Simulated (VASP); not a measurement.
## SnPPt: pressure against volume scale, fitted and tested on a withheld row

System: SnPPt, 1 Pt, 1 Sn and 1 P in the cell, space group P-6m2. It takes the structure of a Materials Project entry for SrPPt (space group 187 there), with some of its atoms replaced by other elements, volume scaled by an estimate. From the study “SnPPt with LDA: from relaxation to properties”.

Method: LDA; plane waves and PAW (Pt, Sn_d, P); invented cell (VASP 6.6.1). Settings shared by all rows: PAW datasets (Pt, Sn_d, P), PAW release LDA 64, 7×7×5 k-mesh, ENCUT 400 eV, ISMEAR 0, SIGMA 0.05 eV. Spin-orbit coupling is left out, and with elements this heavy it would split and shift bands near the Fermi level. The k-sampling is coarse for a metal, so the Fermi level, pressures and the shape of the cell carry errors. With an odd electron count and no spin the cell is a metal by construction. All values are for a static lattice at zero temperature.

The table, with one value held back:

```
volume scale  pressure (GPa)
        0.94            8.87
        0.96            5.59
        0.98            2.60
           1               ?
        1.02           -2.38
        1.04           -4.44
        1.06           -6.32
```

Choose a law, fit it, and give the withheld pressure (volume scale = 1).

**Law.** The bulk modulus is B = −dP/d ln V, and it changes with volume, so the pressure is fitted as a parabola in u = ln(V/1). In symbols, P = c0 + c1 u + c2 u², with pressure in GPa.

**Fit.** Least squares on 6 rows gives c0 = -0.023498, c1 = -125.132 and c2 = 299.164.

```
volume scale          u  computed     fit  computed − fit
        0.94  -0.061875      8.87   8.864           0.006
        0.96  -0.040822      5.59   5.583           0.007
        0.98  -0.020203      2.60   2.627          -0.027
        1.02   0.019803     -2.38  -2.384           0.004
        1.04   0.039221     -4.44  -4.471           0.031
        1.06   0.058269     -6.32  -6.299          -0.021
```

At V = 1, where u = 0, the slope gives B = −dP/d ln V = 125 GPa. The fit crosses zero pressure at u = -1.9e-4, V = 0.9998.

Shape and fractional positions are held, so this modulus can lie above that of a cell free to relax.

**Prediction.** At volume scale = 1, u = 0, so the law predicts -0.023 GPa. The computed value is -0.02 GPa, within one unit of its last digit of the prediction. The row lies between fitted rows, so this is an interpolation. The miss is of the size of the rounding of the printed values.

Measured cost of this study's runs, whether or not they are used above (VASP, SCF, LDA, SnPPt, 3 atoms, k-mesh 7×7×5, cutoff 400 eV): 7 runs, 14 to 16 s each, on 1 MPI rank of Intel Xeon Platinum 8488C (Sapphire Rapids), shared host.

[Lines on the potential files, build, host, timing and source positions are cut from VASP's logs without a mark.]

[Logs are printed without paths, hosts, clocks, repeated set-up lines and the standing remarks that a program may print on its own settings, such as how far it seeks lower states.]

[Hosts, paths, dates, database ids (printed as entryN), source tags and the programs' standing remarks are cut or masked in the printed files.]

[A measured line is paired with the nearest computed mode of its activity, which favours agreement.]

[In band tables of VASP the shares of atoms and orbitals are scaled to a sum of 1 inside the atoms' spheres.]
